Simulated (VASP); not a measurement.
# YB6: energy above the fitted minimum against volume, fitted and tested on a withheld row

System: YB6, 1 Y and 6 B in the cell, space group Pm-3m. From the study “YB6: structure and properties in VASP”.

Method: Birch-Murnaghan fit, r2SCAN; plane waves and PAW (VASP 6.6.1). Spin-orbit coupling is left out; it would split some degenerate bands. With an odd electron count and no spin the cell is a metal by construction. Modes at Γ alone can't show that the crystal is stable at other wave vectors. No search among competing phases was made, and a listed structure need not be the one stable at ambient conditions. All values are for a static lattice at zero temperature.

Computed values, one withheld:

| volume (Å³/atom) | energy above the fitted minimum (eV/atom) |
| --- | --- |
| 9.1914 | 0.02242 |
| 9.387 | 0.00976 |
| 9.5825 | ? |
| 9.7781 | 0.00001 |
| 9.9736 | 0.00201 |
| 10.169 | 0.00809 |
| 10.365 | 0.01789 |

Fit the rows given and predict the energy above the fitted minimum at volume = 9.5825 Å³/atom.

**Law.** Energy against volume follows the Birch–Murnaghan form, which is a polynomial in the Eulerian strain: third order, a cubic in t = (V/9.7781)^(−2/3) − 1. In symbols, E = c0 + c1 t + c2 t² + c3 t³, with energy above the fitted minimum in eV/atom.

**Fit.** Least squares on 6 rows gives c0 = 7.2996e-6, c1 = 0.0109911, c2 = 12.4934 and c3 = -2.78565.

| volume (Å³/atom) | t | computed | fit | computed − fit |
| --- | --- | --- | --- | --- |
| 9.1914 | 0.042114 | 0.02242 | 0.022420 | 0.000000 |
| 9.387 | 0.027587 | 0.00976 | 0.009760 | 0.000000 |
| 9.7781 | 0 | 0.00001 | 0.000007 | 0.000003 |
| 9.9736 | -0.013111 | 0.00201 | 0.002017 | -0.000007 |
| 10.169 | -0.025794 | 0.00809 | 0.008084 | 0.000006 |
| 10.365 | -0.038114 | 0.01789 | 0.017892 | -0.000002 |

The slope vanishes at t = -4.40e-4, so the minimum lies at V = 9.7781 × (1 + t)^(−3/2) = 9.785 Å³/atom. There B = V d²E/dV² = (4/9)(1 + t)² (d²E/dt²) / V = 182 GPa.

**Prediction.** At volume = 9.5825 Å³/atom, t = 0.013562, so the law predicts 0.002447 eV/atom. The computed value is 0.00244 eV/atom, within one unit of its last digit of the prediction. The row lies between fitted rows, so this is an interpolation. The miss is of the size of the rounding of the printed values.

Measured cost of this study's runs, whether or not they are used above (VASP, r2SCAN, YB6, 7 atoms, cutoff 420 eV), all on 4 MPI ranks of Intel Xeon Platinum 8488C (Sapphire Rapids), shared host:

| run | k-mesh | runs | wall time |
| --- | --- | --- | --- |
| cell relaxation | 6×6×6 | 1 | 76 s |
| SCF | 6×6×6 | 8 | 22 to 49 s each |
| SCF and bands | 6×6×6 | 1 | 64 s |
| SCF and DOS | 8×8×8 | 1 | 59 s |
| finite displacements | 7×7×7 | 1 | 4.3 min |

[Hosts, paths, dates, database ids (printed as entryN), source tags and the programs' standing remarks are cut or masked in the printed files.]

[A measured line is paired with the nearest computed mode of its activity, which favours agreement.]

[In band tables of VASP the shares of atoms and orbitals are scaled to a sum of 1 inside the atoms' spheres.]
